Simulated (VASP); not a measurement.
# Nb: structure and properties in VASP

How well does LDA reproduce what experiment finds for Nb? The cell is relaxed first, and properties follow on it. The steps: relaxing cell and atoms (LDA), second relaxation, single point with fields (LDA), bands along the symmetry lines (LDA), total and projected DOS (LDA), core-level energies (LDA), independent-particle dielectric function (LDA) and band structure (LDA), changed input. Left out of this account: 1 further run (phonons: it ended without a result to show). The start is a cell from a database of measured crystal structures.

Calculated with VASP 6.6.1; LDA; plane waves and PAW (Nb_sv).

The experiments to compare with:

For Nb (commercial niobium raw powder with minor carbide and oxide phases), “Metal-Ceramic Beads Based on Niobium and Alumina Produced by Alginate Gelation” (2021, pmc:8509643) gives, by powder XRD, Rietveld refinement: lattice constant a (a of elemental niobium) 3.3058 Å [Commercial niobium powder with minor Nb2C and NbO; possible dissolved interstitial …].

This is a report of a sequence of runs, with most program output left out.

### 1. Starting point

Before any relaxation, the start is as follows. The structure is cubic, space group Im-3m (No. 229). The conventional cell has a = 3.301 Å, b = 3.301 Å, c = 3.301 Å, α = 90.00°, β = 90.00°, γ = 90.00°. Nb has 8 Nb at 2.86 Å nearest.

Coordinates:

```cif
data_structure
_symmetry_space_group_name_H-M 'P 1'
_symmetry_Int_Tables_number 1
_cell_length_a 2.8589
_cell_length_b 2.8589
_cell_length_c 2.8589
_cell_angle_alpha 109.471
_cell_angle_beta 109.471
_cell_angle_gamma 109.471
_cell_volume 17.99
loop_
_atom_site_label
_atom_site_type_symbol
_atom_site_fract_x
_atom_site_fract_y
_atom_site_fract_z
_atom_site_occupancy
Nb1 Nb 0.00000 0.00000 0.00000 1
```

### 2. Relaxing cell and atoms (LDA)

Properties are meant for the cell that this level of theory prefers, so cell and atoms are relaxed first (ISIF = 3) until forces and stress are small; EDIFFG sets the threshold. LDA, the lowest rung, knows the local density alone.

INCAR

```
SYSTEM = Nb
PREC = Accurate
ENCUT = 400
EDIFF = 1E-06
NELM = 100
ISMEAR = 1
SIGMA = 0.2
LREAL = .FALSE.
ALGO = Normal
GGA = CA
NBANDS = 12
LASPH = .TRUE.
LORBIT = 11
LWAVE = .FALSE.
LCHARG = .FALSE.
KPAR = 2
IBRION = 2
NSW = 60
ISIF = 3
EDIFFG = -0.01
```

POSCAR

```
Nb
1.0
   -1.6506050000      1.6506050000      1.6506050000
    1.6506050000     -1.6506050000      1.6506050000
    1.6506050000      1.6506050000     -1.6506050000
Nb
1
Direct
    0.0000000000      0.0000000000      0.0000000000
```

KPOINTS

```
Automatic mesh
0
Gamma
9 9 9
0 0 0
```

Potentials, in the order of the species: Nb_sv (LDA family, release 64).

Command:

```
$ mpirun -np 2 vasp_std
```

Elapsed: 4.8 s, on 2 MPI ranks of Intel Xeon 6975P-C (Granite Rapids), shared host; peak memory 0.23 GiB; 8.8 s of CPU time.

This run has no spin polarisation. Its electron count is odd, so without a moment it is a metal by construction. The k-mesh is coarse for a metal. The run keeps the 48 symmetry operations of its start, so it cannot find a distortion of lower symmetry.

Step by step:

```
step  energy less that of the first step (eV)  largest force (eV/Å)  pressure (GPa)  volume (Å³)
   1                                   0.0000                0.0000           -9.64        17.99
   2                                   0.0995                0.0000           26.20        15.31
   3                                  -0.0299                0.0000           -0.43        17.07
   4                                  -0.0299                0.0000           -0.04        17.04
```

```csv
"conventional cell, symmetrised",before,after,change
a (Å),3.301,3.242,-1.8 %
b (Å),3.301,3.242,-1.8 %
c (Å),3.301,3.242,-1.8 %
volume (Å³/atom),17.99,17.04,-5.3 %
```

The relaxed structure:

```
Nb
1.0
    -1.62113    1.62113    1.62113
     1.62113   -1.62113    1.62113
     1.62113    1.62113   -1.62113
Nb
1
Direct
  0.00000 0.00000 0.00000
```

Numbers from this step:

```
electrons                       : 13
bands                           : 12
irreducible k-points            : 35
symmetry operations             : 48
free energy (TOTEN)             : -11.27 eV
energy at zero smearing         : -11.27 eV
Fermi energy                    : 11.81 eV
pressure                        : -0.03951 GPa
metallic                        : yes
SCF cycles over all ionic steps : 37
```

It ends with forces that vanish by symmetry and a pressure of -0.04 GPa. The volume lies -5.3 % from that of the database's start, which holds the thermal and zero-point expansion of its experiment. LDA is known to overbind.

### 3. Second relaxation

A relaxation keeps the plane waves of the cell it began with, so it is repeated from the new cell, on a basis made for it. The mesh changes with the cell too.

INCAR is that of step 2.

POSCAR

```
Nb
1.0
   -1.6211254612      1.6211254612      1.6211254612
    1.6211254612     -1.6211254612      1.6211254612
    1.6211254612      1.6211254612     -1.6211254612
Nb
1
Direct
    0.0000000000      0.0000000000      0.0000000000
```

KPOINTS

```
Automatic mesh
0
Gamma
10 10 10
0 0 0
```

Command:

```
$ mpirun -np 2 vasp_std
```

It took 3.8 s on 2 MPI ranks; peak memory 0.22 GiB.

Little changed from the start: no atom moved by 0.005 Å and no cell edge by 0.1 %.

This step gave:

```
irreducible k-points            : 47
free energy (TOTEN)             : -11.23 eV
energy at zero smearing         : -11.23 eV
Fermi energy                    : 11.87 eV
pressure                        : -0.006045 GPa
SCF cycles over all ionic steps : 26
```

It ends with forces that vanish by symmetry and a pressure of -0.01 GPa.

### 4. Single point with fields (LDA)

The relaxed cell gets a fresh self-consistent run, on a basis set for its own volume, to fix the density and to check the remaining stress.

INCAR, as its differences from that of step 3:

```diff
@@ -14,7 +14,5 @@
 LWAVE = .FALSE.
-LCHARG = .FALSE.
-KPAR = 2
-IBRION = 2
-NSW = 60
-ISIF = 3
-EDIFFG = -0.01
+LCHARG = .TRUE.
+ISIF = 2
+LELF = .TRUE.
+LVHAR = .TRUE.
```

POSCAR

```
Nb
1.0
   -1.6195897440      1.6195897440      1.6195897440
    1.6195897440     -1.6195897440      1.6195897440
    1.6195897440      1.6195897440     -1.6195897440
Nb
1
Direct
    0.0000000000      0.0000000000      0.0000000000
```

KPOINTS is that of step 3.

Command:

```
$ mpirun -np 2 vasp_std
```

It took 2.2 s on 2 MPI ranks; peak memory 0.19 GiB; 3.4 s of CPU time.

Numbers from this step:

| Quantity | Value |
| --- | --- |
| SCF cycles | 12 |
| pressure | -0.01309 GPa |

Valence electrons inside each PAW sphere by angular momentum. Sphere charges, by row:

| atom | s (e) | p (e) | d (e) | tot (e) |
| --- | --- | --- | --- | --- |
| Nb1 | 2.229 | 5.998 | 2.632 | 10.86 |

ELF in the ac plane of the conventional cell at fractional y = 0.000, with atoms of Nb within 0.2 Å of it. It is the smooth field of the valence electrons, not physical close to the nuclei.

Ten even steps from '0' (0.18) to '9' (0.72), each cell a mean:
```
99962012103799
99851123202699
77631244311467
33211345421123
00113444432100
01244433344321
23454432345432
12344433344421
00123444443210
22112344431112
76421245411356
99841134212689
99962023103799
99972012003799
```
Columns run along a (3.2 Å), rows up along c (3.2 Å), edges of the conventional cell, whose origin can differ from the input's. Atoms in or near the plane, at fractional coordinates: Nb at (0.00, 0.00).

Valence density in the ac plane of the conventional cell at fractional y = 0.000, with atoms of Nb within 0.2 Å of it. It is the smooth field of the valence electrons, not physical close to the nuclei.

Values in e/Å³, 14 rows by 14 columns, each cell a mean:
```
6.7 5.8 3.8 1.8 0.7 0.3 0.2 0.2 0.2 0.4 0.9 2.3 4.5 6.1
4.9 4.3 2.7 1.3 0.6 0.3 0.2 0.2 0.2 0.3 0.7 1.7 3.3 4.5
2.5 2.2 1.4 0.7 0.4 0.3 0.2 0.2 0.2 0.3 0.5 0.9 1.7 2.3
1.0 0.9 0.6 0.4 0.3 0.2 0.2 0.2 0.2 0.3 0.3 0.5 0.7 0.9
0.4 0.4 0.3 0.3 0.3 0.2 0.2 0.2 0.2 0.2 0.3 0.3 0.3 0.4
0.2 0.2 0.2 0.2 0.2 0.2 0.2 0.2 0.2 0.2 0.2 0.2 0.2 0.2
0.2 0.2 0.2 0.2 0.2 0.2 0.2 0.2 0.2 0.2 0.2 0.2 0.2 0.2
0.2 0.2 0.2 0.2 0.2 0.2 0.2 0.2 0.2 0.2 0.2 0.2 0.2 0.2
0.3 0.3 0.3 0.3 0.2 0.2 0.2 0.2 0.2 0.2 0.2 0.3 0.3 0.3
0.8 0.7 0.5 0.4 0.3 0.2 0.2 0.2 0.2 0.3 0.3 0.4 0.6 0.7
2.0 1.7 1.1 0.6 0.4 0.3 0.2 0.2 0.2 0.3 0.4 0.7 1.3 1.8
4.1 3.6 2.2 1.1 0.5 0.3 0.2 0.2 0.2 0.3 0.6 1.4 2.7 3.8
6.4 5.5 3.6 1.7 0.7 0.3 0.2 0.2 0.2 0.4 0.9 2.2 4.3 5.8
7.4 6.4 4.1 2.0 0.8 0.3 0.2 0.2 0.2 0.4 1.0 2.5 4.9 6.7
```
Columns run along a (3.2 Å), rows up along c (3.2 Å), edges of the conventional cell, whose origin can differ from the input's. Atoms in or near the plane, at fractional coordinates: Nb at (0.00, 0.00).

Electrostatic potential energy in the ac plane of the conventional cell at fractional y = 0.000, with atoms of Nb within 0.2 Å of it. With pseudopotentials it is smooth inside the atoms' cores, unlike the true potential.

Ten even steps from '0' (-72 eV) to '9' (2 eV), each cell a mean:
```
00147999986300
01258999997420
23579999998643
66799999999876
88999999999998
99999999999999
99999999999999
99999999999999
99999999999999
67899999999987
34579999999754
11358999997521
00147999986310
00136999986200
```
Columns run along a (3.2 Å; values clipped at the 3rd and 97th percentile), rows up along c (3.2 Å), edges of the conventional cell, whose origin can differ from the input's. Atoms in or near the plane, at fractional coordinates: Nb at (0.00, 0.00).

In this run the pressure is -0.01 GPa, small enough to go on.

### 5. Bands along the symmetry lines (LDA)

The mesh alone shows little of the dispersion and can miss band extrema, so KPOINTS_OPT adds a path through the symmetry points after the self-consistent cycle.

INCAR

```
SYSTEM = Nb
PREC = Accurate
ENCUT = 400
EDIFF = 1E-06
NELM = 100
ISMEAR = 1
SIGMA = 0.2
LREAL = .FALSE.
ALGO = Normal
GGA = CA
NBANDS = 17
LASPH = .TRUE.
LORBIT = 11
LWAVE = .FALSE.
LCHARG = .FALSE.
KPAR = 2
```

POSCAR is that of step 4.

KPOINTS is that of step 4.

KPOINTS_OPT

```
Line mode
16
Line-mode
Reciprocal
  0.00000000   0.00000000   0.00000000 GAMMA
  0.50000000  -0.50000000   0.50000000 H

  0.50000000  -0.50000000   0.50000000 H
  0.00000000   0.00000000   0.50000000 N

  0.00000000   0.00000000   0.50000000 N
  0.00000000   0.00000000   0.00000000 GAMMA

  0.00000000   0.00000000   0.00000000 GAMMA
  0.25000000   0.25000000   0.25000000 P

  0.25000000   0.25000000   0.25000000 P
  0.50000000  -0.50000000   0.50000000 H

  0.25000000   0.25000000   0.25000000 P
  0.00000000   0.00000000   0.50000000 N
```

Command:

```
$ mpirun -np 2 vasp_std
```

It took 4.4 s on 2 MPI ranks; peak memory 0.22 GiB; 7.7 s of CPU time.

Spin-orbit coupling is off here; it would split degenerate levels.

Numbers from this step:

| Item | Value |
| --- | --- |
| bands | 17 |
| pressure | -0.007088 GPa |

Electronic bands along the path, in eV, zero at the Fermi level; # counts the bands kept:

```csv
point,#1,#2,#3,#4,#5,#6
Γ,-6.03,0.30,0.30,0.30,3.40,3.40
0.53 of the way,-2.35,-1.67,1.17,1.17,2.89,5.18
H,-4.12,-4.12,6.01,6.01,6.01,9.55
0.53 of the way,-3.01,-1.69,0.48,1.70,6.47,8.37
N,-4.01,-1.89,2.62,3.47,4.20,6.87
0.47 of the way,-3.92,-1.05,-0.09,2.92,3.13,3.60
Γ,-6.03,0.30,0.30,0.30,3.40,3.40
0.47 of the way,-3.26,-1.16,-1.16,3.38,3.38,4.41
P,-1.14,-1.14,-1.14,4.35,4.35,9.96
0.47 of the way,-1.73,-1.54,-1.54,3.98,3.98,10.99
H,-4.12,-4.12,6.01,6.01,6.01,9.55
jump to P,-1.14,-1.14,-1.14,4.35,4.35,9.96
0.47 of the way,-2.59,-1.85,0.64,3.91,4.28,9.49
N,-4.01,-1.89,2.62,3.47,4.20,6.87
```

There is no gap at this level.

### 6. Total and projected DOS (LDA)

Here the states are counted by energy and projected on the atoms. The mesh is finer than in the run before.

INCAR, as its differences from that of step 5:

```diff
@@ -5,3 +5,3 @@
 NELM = 100
-ISMEAR = 1
+ISMEAR = -5
 SIGMA = 0.2
@@ -16 +16,2 @@
 KPAR = 2
+NEDOS = 2001
```

POSCAR is that of step 5.

KPOINTS

```
Automatic mesh
0
Gamma
14 14 14
0 0 0
```

Command:

```
$ mpirun -np 2 vasp_std
```

Run time: 5.2 s. Hardware: 2 MPI ranks; peak memory 0.24 GiB.

With tetrahedra the forces and stress of a metal are not exact derivatives of the energy.

Numbers from this step:

* irreducible k-points: 104
* free energy (TOTEN): -11.25 eV
* Fermi energy: 11.83 eV
* pressure: 0.5945 GPa
* DOS at the Fermi level: 1.680 states/eV/cell

The density of states has structure finer than the step of the table below, so its rows give means over 0.5 eV, whole bins alone (the curve runs from -12.0 to 7.89 eV). Peaks (eV: height): total -1.46: 2.61, -0.18: 2.32, 3.46: 1.55, 4.35: 2.75; Nb d -1.46: 1.64, -0.18: 1.31, 3.46: 1.28, 4.35: 2.34; Nb p -2.54: 0.0489, -1.46: 0.089, -0.18: 0.142; Nb s -3.62: 0.122, -0.18: 0.0399, 4.35: 0.0326.

States under -12.0 eV and over 7.9 eV are left out. Table of density of states by energy, zero at the Fermi level; means over each step; values in states/eV/cell:

| energy (eV) | total | Nb d | Nb p | Nb s |
| --- | --- | --- | --- | --- |
| -6.5 | 0 | 0 | 0 | 0 |
| -6.0 | 0.00547 | 0 | 2.4e-5 | 0.00185 |
| -5.5 | 0.0418 | 1.4e-4 | 7.4e-4 | 0.0138 |
| -5.0 | 0.0732 | 0.00116 | 0.00219 | 0.0230 |
| -4.5 | 0.112 | 0.00455 | 0.00447 | 0.0327 |
| -4.0 | 0.291 | 0.0751 | 0.00878 | 0.0526 |
| -3.5 | 0.976 | 0.376 | 0.0238 | 0.115 |
| -3.0 | 1.34 | 0.594 | 0.0384 | 0.108 |
| -2.5 | 1.27 | 0.616 | 0.0426 | 0.0735 |
| -2.0 | 0.597 | 0.342 | 0.0210 | 0.0110 |
| -1.5 | 1.99 | 1.26 | 0.0629 | 0.00636 |
| -1.0 | 1.01 | 0.648 | 0.0287 | 0.00784 |
| -0.5 | 1.26 | 0.723 | 0.0707 | 0.0214 |
| 0.0 | 1.67 | 0.958 | 0.103 | 0.0271 |
| 0.5 | 0.601 | 0.303 | 0.0519 | 0.0114 |
| 1.0 | 0.448 | 0.242 | 0.0364 | 0.00650 |
| 1.5 | 0.492 | 0.309 | 0.0279 | 0.00395 |
| 2.0 | 0.811 | 0.572 | 0.0246 | 0.00862 |
| 2.5 | 0.997 | 0.759 | 0.0168 | 0.00862 |
| 3.0 | 1.22 | 0.968 | 0.0169 | 0.00826 |
| 3.5 | 1.34 | 1.11 | 0.0137 | 0.00841 |
| 4.0 | 1.43 | 1.23 | 0.0103 | 0.00901 |
| 4.5 | 1.66 | 1.38 | 0.0302 | 0.0240 |
| 5.0 | 0.790 | 0.616 | 0.0269 | 0.0192 |
| 5.5 | 0.616 | 0.478 | 0.0231 | 0.0157 |
| 6.0 | 0.473 | 0.360 | 0.0210 | 0.0134 |
| 6.5 | 0.319 | 0.216 | 0.0229 | 0.0123 |
| 7.0 | 0.345 | 0.226 | 0.0289 | 0.0119 |
| 7.5 | 0.313 | 0.187 | 0.0327 | 0.0110 |

The finer mesh and the other smearing move the Fermi level by -0.04 eV from the 10×10×10 run, a small shift, which tests the Fermi level alone. Of the states within 0.3 eV of the Fermi level, the largest shares in the PAW spheres are Nb d 57 % and Nb p 6 %. The rest lies in smaller channels or between the spheres.

### 7. Core-level energies (LDA)

ICORELEVEL = 1 prints the core eigenvalues in the potential of the ground state.

INCAR

```
SYSTEM = Nb
PREC = Accurate
ENCUT = 400
EDIFF = 1E-06
NELM = 100
ISMEAR = 1
SIGMA = 0.2
LREAL = .FALSE.
ALGO = Normal
GGA = CA
NBANDS = 12
LASPH = .TRUE.
LORBIT = 11
LWAVE = .FALSE.
LCHARG = .FALSE.
KPAR = 2
ICORELEVEL = 1
```

POSCAR is that of step 6.

KPOINTS

```
Automatic mesh
0
Gamma
10 10 10
0 0 0
```

Command:

```
$ mpirun -np 2 vasp_std
```

It took 2 s on 2 MPI ranks; peak memory 0.21 GiB; 3 s of CPU time.

These are scalar-relativistic Kohn-Sham levels of the ground state, with no core hole, so they are not binding energies.

Numbers from this step:

- bands: 12
- irreducible k-points: 47
- free energy (TOTEN): -11.23 eV
- Fermi energy: 11.87 eV
- pressure: -0.01309 GPa

Kohn-Sham core levels. Core levels, by row:

```csv
atom,shell,level below the Fermi level (eV)
Nb1,1s,18700
Nb1,2s,2615
Nb1,2p,2339
Nb1,3s,432.1
Nb1,3p,341.4
Nb1,3d,192.1
```

### 8. Independent-particle dielectric function (LDA)

LOPTICS sums transitions from filled to empty bands. The mesh is finer than in the run before. NBANDS is raised for it.

INCAR, as its differences from that of step 7:

```diff
@@ -10,3 +10,3 @@
 GGA = CA
-NBANDS = 12
+NBANDS = 14
 LASPH = .TRUE.
@@ -16,2 +16,4 @@
 KPAR = 2
-ICORELEVEL = 1
+LOPTICS = .TRUE.
+NEDOS = 1500
+CSHIFT = 0.1
```

POSCAR is that of step 7.

KPOINTS

```
Automatic mesh
0
Gamma
14 14 14
0 0 0
```

Command:

```
$ mpirun -np 2 vasp_std
```

Wall time 4 s (2 MPI ranks); peak memory 0.26 GiB; 7 s of CPU time.

These are independent-particle spectra without excitons or local fields, and fine structure depends on the mesh and on CSHIFT. The intraband (Drude) part is not in this spectrum.

This step gave:

```yaml
bands: 14
irreducible_k_points: 104
free_energy_toten: -11.25 eV
energy_at_zero_smearing: -11.25 eV
fermi_energy: 11.86 eV
pressure: 0.6423 GPa
```

The imaginary dielectric function, xx has structure finer than the step of the table below, so its rows give means over 0.5 eV, whole bins alone (the curve runs from 0 to 25.0 eV). Peaks (eV: height): 0.19: 35.4, 2.12: 28.8, 4.68: 23.8.

The imaginary dielectric function, xx by photon energy; means over each step:

```csv
photon energy (eV),"imaginary dielectric function, xx"
0.5,7.89
1.0,9.10
1.5,15.5
2.0,26.8
2.5,23.3
3.0,19.1
3.5,16.1
4.0,15.7
4.5,20.6
5.0,18.9
5.5,10.5
6.0,7.13
6.5,5.30
7.0,3.15
7.5,3.25
8.0,3.50
8.5,1.78
9.0,1.41
9.5,0.980
10.0,0.800
10.5,1.11
11.0,2.03
11.5,1.70
12.0,2.15
12.5,1.87
13.0,2.25
13.5,1.79
14.0,2.51
14.5,2.74
15.0,2.92
15.5,2.43
16.0,2.47
16.5,1.89
17.0,1.70
17.5,0.936
18.0,0.693
18.5,0.574
19.0,0.439
19.5,0.608
20.0,0.648
20.5,0.588
21.0,0.455
21.5,0.432
22.0,0.308
22.5,0.259
23.0,0.186
23.5,0.217
24.0,0.155
24.5,0.0952
```

Table of real dielectric function, xx by photon energy:

```
photon energy (eV)  real dielectric function, xx
                 0                          71.6
                 1                          30.5
                 2                          20.7
                 3                          6.82
                 4                          4.47
                 5                         -7.36
                 6                         -6.40
                 7                         -4.74
                 8                         -4.01
                 9                         -1.74
                10                        -0.165
                11                         0.474
                12                         0.322
                13                       -0.0332
                14                         0.948
                15                        0.0409
                16                         -1.01
                17                         -1.07
                18                        -0.608
                19                        -0.157
                20                         0.115
                21                        0.0145
                22                         0.149
                23                         0.344
                24                         0.440
```

At these settings, which differ from those of the relaxation, the cell is under a pressure of 0.6 GPa.

### 9. Band structure (LDA), changed input

Levels along the symmetry lines show where the bands peak and cross; KPOINTS_OPT computes them in the converged potential. Some settings are moved from the usual, to see what they do.

INCAR

```
SYSTEM = Nb
PREC = Accurate
ENCUT = 400
EDIFF = 1E-08
NELM = 100
ISMEAR = 1
SIGMA = 0.2
LREAL = .FALSE.
ALGO = Normal
GGA = CA
NBANDS = 17
LASPH = .TRUE.
LORBIT = 11
LWAVE = .FALSE.
LCHARG = .FALSE.
KPAR = 2
```

POSCAR is that of step 8.

KPOINTS

```
Automatic mesh
0
Gamma
10 10 10
0 0 0
```

KPOINTS_OPT is that of step 5.

Command:

```
$ mpirun -np 2 vasp_std
```

Elapsed: 4.8 s, on 2 MPI ranks; peak memory 0.23 GiB; 8.7 s of CPU time.

This step gave:

```yaml
scf_cycles: 13
bands: 17
irreducible_k_points: 47
free_energy_toten: -11.23 eV
energy_at_zero_smearing: -11.23 eV
fermi_energy: 11.87 eV
pressure: -0.002436 GPa
```

Electronic bands along the path, in eV, zero at the Fermi level; # counts the bands kept:

(Unchanged from step 5.)

Against the sound run “Bands along the symmetry lines (LDA)”, the energy at zero smearing moves by -0.0 meV an atom, the pressure by +0.00 GPa and the Fermi level by +0.00 eV.

### 10. Results

| Property | Result |
| --- | --- |
| relaxed volume | 16.99 Å³/atom |
| relaxed conventional cell a, b, c | 3.239, 3.239, 3.239 Å |
| space group after relaxing, within 0.02 Å | Im-3m (No. 229) |
| band gap | none, a metal |
| DOS at the Fermi level | 1.68 states/eV/cell |
| shallowest level of the frozen cores | Nb1 3d, 192.1 eV deep |

**Reading.** With LDA, Nb relaxes to 16.99 Å³/atom in space group Im-3m (held by the symmetry of the run) and comes out as a metal. Against the listed cell the volume lies -5.5 %. Bands along the symmetry lines (LDA): Of the bands kept, 2 cross the Fermi level on this path. Band structure (LDA), changed input: Of the bands kept, 2 cross the Fermi level on this path. Spin-orbit coupling is left out; it would split some degenerate bands. The k-sampling is coarse for a metal, so the Fermi level, pressures and the shape of the cell carry errors. No search among competing phases was made. All values are for a static lattice at zero temperature.

Computed beside measured:

| quantity | measured | LDA |
| --- | --- | --- |
| lattice constant a (Å) | 3.3058 | 3.239 (-2.0 %) |

Measured values from pmc:8509643 (2021).

Verdict: The lattice constant a is off by -2.0 %: a clear miss. The grades are ours: good and fair within 0.7 and 1.5 % for the lattice constant a. Zero-point motion and thermal expansion are not in the computed lattice constants.

[Lines on the potential files, build, host, timing and source positions are cut from VASP's logs without a mark.]

[Logs are printed without paths, hosts, clocks, repeated set-up lines and the standing remarks that a program may print on its own settings, such as how far it seeks lower states.]

[Hosts, paths, dates, database ids (printed as entryN), source tags and the programs' standing remarks are cut or masked in the printed files.]

[A measured line is paired with the nearest computed mode of its activity, which favours agreement.]

[In band tables of VASP the shares of atoms and orbitals are scaled to a sum of 1 inside the atoms' spheres.]
